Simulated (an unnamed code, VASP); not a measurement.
# Cross-check of LaS between VASP and the unnamed code

Aim: how closely do two programs agree when they are given the same cell, functional and k mesh?

Method: plane waves, with VASP 6.6.1 beside it; zone-centre phonons at PBEsol and zone-centre phonons at PBE, in the unnamed code.

## (1) Set-up

The structure is cubic, space group Fm-3m (No. 225). Conventional cell: a = 5.803 Å, b = 5.803 Å, c = 5.803 Å, α = 90.00°, β = 90.00°, γ = 90.00°. Nearest to La lie 6 S at 2.90 Å. Nearest to S lie 6 La at 2.90 Å. Farther neighbours and most contacts between anions are not listed.

## (2) the unnamed code: zone-centre phonons, PBEsol

The unnamed code runs on its default PAW (the set named soft_2) files.

Second derivatives magnify differences that forces hide, and they need a tight electronic threshold.

input.yaml reads:

```yaml
crystal:
  lattice:
    - [0.0, 2.9015519178, 2.9015519178]
    - [2.9015519178, 0.0, 2.9015519178]
    - [2.9015519178, 2.9015519178, 0.0]
  atoms:
    - { symbol: La, position: [0.0, 0.0, 0.0] }
    - { symbol: S, position: [0.5, 0.5, 0.5] }
hamiltonian:
  xc: pbesol
  pseudopotentials: { kind: paw }
kpoints:
  mp_grid: { grid: [10, 10, 10] }
scf:
  occupations: { method: methfessel_paxton, width: 0.15 }
phonons:
  method: dfpt
  qpoints: [[0, 0, 0]]
```

Started as:

```
$ dft run input.yaml --threads 4 --pin off --max-ram 9216MiB --backend cpu --events-out ev --progress --plain --runs-dir out
```

Numbers of over 12 decimals in the logs are rounded to 6 here.

The program printed:

```text
Engine: dft, x86_64-unknown-linux-gnu
Pseudopotentials: kind: paw
Pseudopotential: La, paw, valence charge 11, recommended cutoff 420 eV (normal), La.paw
Pseudopotential: S, paw, valence charge 6, recommended cutoff 420 eV (normal), S.paw
Functional definition: PBEsol
  exchange = pbesol_x
  correlation = pbesol_c
Crystal: 2 atoms, lattice volume = 48.856 Å³
Basis set: ecut = 420 eV, 941 PW (Γ), exchange–correlation on 60×60×60 points (8 copies of the dense FFT grid, shifted against one another)
Bands: 13, of which v1, the nominal top of the filled ones, is band 9 counted from 1 (8 counted from 0)
Symmetry: 48 space group operations
k-points: 102 of 1000 (irreducible under 8 space group operations, time reversal used)
Non-local potential: La, projectors of the file, l = 0: 3, l = 1: 2, l = 2: 2, l = 3: 3
Non-local potential: S, projectors of the file, l = 0: 2, l = 1: 2, l = 2: 2
PAW form: soft (Blöchl's): semilocal exchange-correlation on the pseudo side does not see the compensation charge
PAW frozen core: La, regenerated for the run's functional, and the local potential with it (the file was generated under x = pbe(κ = 0.804, μ = 0.219515), c = pbe(β = 0.066725))
PAW frozen core: S, regenerated for the run's functional, and the local potential with it (the file was generated under x = pbe(κ = 0.804, μ = 0.219515), c = pbe(β = 0.066725))
PAW one-centre angular grid: La, 590 points (default); XC on 64 Gauss nodes
PAW one-centre angular grid: S, 110 points (default); XC on 64 Gauss nodes
Initial density: superposition of atomic densities (neutral atoms: chi_scale 0, normalization atom), corrected by the library's trained network
Initial wavefunctions: pseudopotential atomic-orbital guess
Functional: x = pbesol(κ = 0.804, μ = 0.123457), c = pbesol(β = 0.046)
SCF iter   1: F=—  HF=-7050.654866 eV  |F-HF|=—  |Δ(HF+E_count)|=         —  Δρ=4.05e-3  dr2=1.33e-2  ethr=1.77e-3  ⟨swp⟩=4.4  Hψ=6642  notcnv=0
preconditioner: auto → Kerker (q_TF=auto, 2.288 Å⁻¹)  [metal: Δε(μ)=0.101 eV  Ē_g=11.699 eV  σ=0.150 eV  W_gap=0.47  n_scr=14 (ndim 8)  ℏωp=20.6 eV  f_vac=0.000  D(μ)=1.03/eV (n_scr^D=8)]
SCF iter   2: F=—  HF=-7050.651044 eV  |F-HF|=—  |Δ(HF+E_count)|=   3.82e-3  S|Δr|=    0.00e0  Δρ=1.93e-3  dr2=2.91e-3  ethr=7.83e-5  ⟨swp⟩=2.0  Hψ=2957  notcnv=0
SCF iter   3: F=—  HF=-7050.650348 eV  |F-HF|=—  |Δ(HF+E_count)|=   6.97e-4  S|Δr|=    0.00e0  Δρ=4.40e-4  dr2=1.06e-4  ethr=1.71e-5  ⟨swp⟩=2.0  Hψ=1721  notcnv=0
SCF iter   4: F=—  HF=-7050.650340 eV  |F-HF|=—  |Δ(HF+E_count)|=   7.18e-6  S|Δr|=    0.00e0  Δρ=1.19e-4  dr2=8.75e-6  ethr=6.25e-7  ⟨swp⟩=2.1  Hψ=1966  notcnv=0
SCF iter   5: F=—  HF=-7050.650341 eV  |F-HF|=—  |Δ(HF+E_count)|=   2.75e-7  S|Δr|=    0.00e0  Δρ=2.91e-5  dr2=4.87e-7  ethr=5.15e-8  ⟨swp⟩=2.0  Hψ=1814  notcnv=0
SCF iter   6: F=—  HF=-7050.650341 eV  |F-HF|=—  |Δ(HF+E_count)|=   6.06e-7  S|Δr|=    0.00e0  Δρ=7.62e-6  dr2=1.46e-8  ethr=2.86e-9  ⟨swp⟩=2.6  Hψ=2179  notcnv=0
SCF iter   7: F=—  HF=-7050.650341 eV  |F-HF|=—  |Δ(HF+E_count)|=   6.31e-9  S|Δr|=    0.00e0  Δρ=1.44e-6  dr2=6.06e-10  ethr=8.60e-11  ⟨swp⟩=1.5  Hψ=1413  notcnv=0
SCF iter   8: F=-7050.650341 eV  HF=-7050.650341 eV  |F-HF|=3.64e-12  |Δ(HF+E_count)|=  2.76e-10  S|Δr|=    0.00e0  Δρ=1.87e-7  dr2=5.61e-12  ethr=1.00e-12  ⟨swp⟩=5.3  Hψ=6425  notcnv=0
SCF 1 converged in 8 iterations: F = -7050.650341 eV  dr2 = 5.61e-12
  greatest PAW one-centre occupation: 0.971 electrons in one spin orbital (limit 2), on the La atom at site 0 (counted from 0), in its partial waves of l = 0
DFPT response loops at Γ: preconditioner auto → Kerker (q_TF=auto, 2.288 Å⁻¹) (partly filled bands, converged f_vac=0.000); β = 1.00, the filter's whole step (`scf.mixing.beta` (0.50) is not read by the response loops under this deck's `scf.mixing.preconditioner`; to damp them name `kerker` or `kerker_dos`, under which they read `scf.mixing.beta`, and type it under 1.00, their step now; both keys bind the ground state too); Broyden in place of MSR1
SCF converged after 8 iterations
Stability not checked: this state was not tested for a lower state beside it, because cold or Methfessel-Paxton smearing, or corrected tetrahedra, fill the levels in a way that the test cannot read (fill_not_monotonic; see scf.lower_state_search)
Free energy (F): -7050.650341 eV
Harris-Foulkes:  -7050.650341 eV  (|F-HF|=3.64e-12)
Internal energy: -7050.651925 eV  (E = F + TS)
E sigma→0 (E₀):  -7050.650737 eV
Entropy (-TS):   0.001583 eV (0.792 meV/atom)
Fermi energy:    11.934846 eV
--- Per-component energies (eV) ---
  E_band       = -16.474772
  E_kinetic    = 301.708939
  E_local      = -378.355470  (includes V_loc(G=0)·N_el)
  E_nonlocal   = 126.460170
  E_hartree    = 120.788912
  E_xc         = -236.154776
  E_vxc        = -236.887354  (∫ρ·V_xc dr)
  E_paw        = -5913.791291  (= ΣΔE_a)
  E_vpaw       = -70.978884  (= ΣTr[D̂ρ^β])
  E_aug_tail   = 0.000002  (compensation charges beyond the density's cutoff)
  E_ewald      = -1071.539870
  E_core_change = 0.231459  (= ΣΔE_core)
  E_smearing   = 0.001583  (= −TS)
  E_closure    = 0.000000  (closes the sum)
  Σ components = -7050.650341   (vs F -7050.650341, Δ=0.00e0)
--- Band table (eV; the first three rows and the last of 102) ---
  k-point 0: bands = [... 5 lower, 8.7010, 8.7010, 8.7010, 12.0954, 12.0954, 12.0954, 13.1048, 13.1048]
  k-point 1: bands = [... 5 lower, 8.3452, 8.4819, 8.4819, 12.0430, 12.2442, 12.2442, 13.3428, 13.3428]
  k-point 2: bands = [... 5 lower, 7.5884, 8.0141, 8.0141, 12.0723, 12.6355, 12.6355, 13.6723, 13.6723]
  k-point 101: bands = [... 5 lower, 7.3029, 8.2458, 8.2670, 11.7389, 12.9572, 13.7451, 13.7868, 13.8242]
--- Phonons (Γ-DFPT): 2 representative perturbations + reference, on 102 of 1000 k-points (Σ response iterations 6) ---
  k mesh reduced under 8 symmetry operations, with k and −k counted as one. Each operation leaves every solved perturbation unchanged. A smaller set is not used because it would not reduce the number of displacements times k-points to solve
  ASR residual: 1.478e-4 → 0.000e0 eV/Å²; symmetrization residual: 1.421e-7 eV/Å²
  ASR residual per site (eV/Å²): 1.48e-4 2.28e-5
  Γ frequencies (cm⁻¹): 0.00 0.00 0.00 268.60 268.60 268.60
  non-analytic LO–TO correction: not included (Born effective charges unavailable; polar crystals: no LO–TO splitting at Γ)
--- Phonons (arbitrary-q DFPT): 1 explicit q-point ---
  q = [0, 0, 0] (of the zone-centre solve; hermiticity 4.11e-8, symmetrization 2.31e-14): -0.00 -0.00 0.00 268.60 268.60 268.60
  sum rule: each row above includes the acoustic sum rule's correction from the zone centre's row sums; it moved no ω² by more than (0.54 cm⁻¹)²
```

Wall time 4 s (4 threads of Intel Xeon Platinum 8375C at 2.90GHz (Ice Lake), shared host); peak memory 0.64 GiB; 14 s of CPU time.

In the SCF lines HF is the Harris–Foulkes energy and dr2 the Hartree energy of the density residual, in eV; the loop may stop once dr2 is under the threshold and the program's other checks hold. Hψ counts applications of the Hamiltonian.

(Part 1 of 2 ends here.)

[Lines on the potential files, build, host, timing and source positions are cut from VASP's logs without a mark.]

[Logs are printed without paths, hosts, clocks, repeated set-up lines and the standing remarks that a program may print on its own settings, such as how far it seeks lower states.]

[Hosts, paths, dates, database ids (printed as entryN), source tags and the programs' standing remarks are cut or masked in the printed files.]
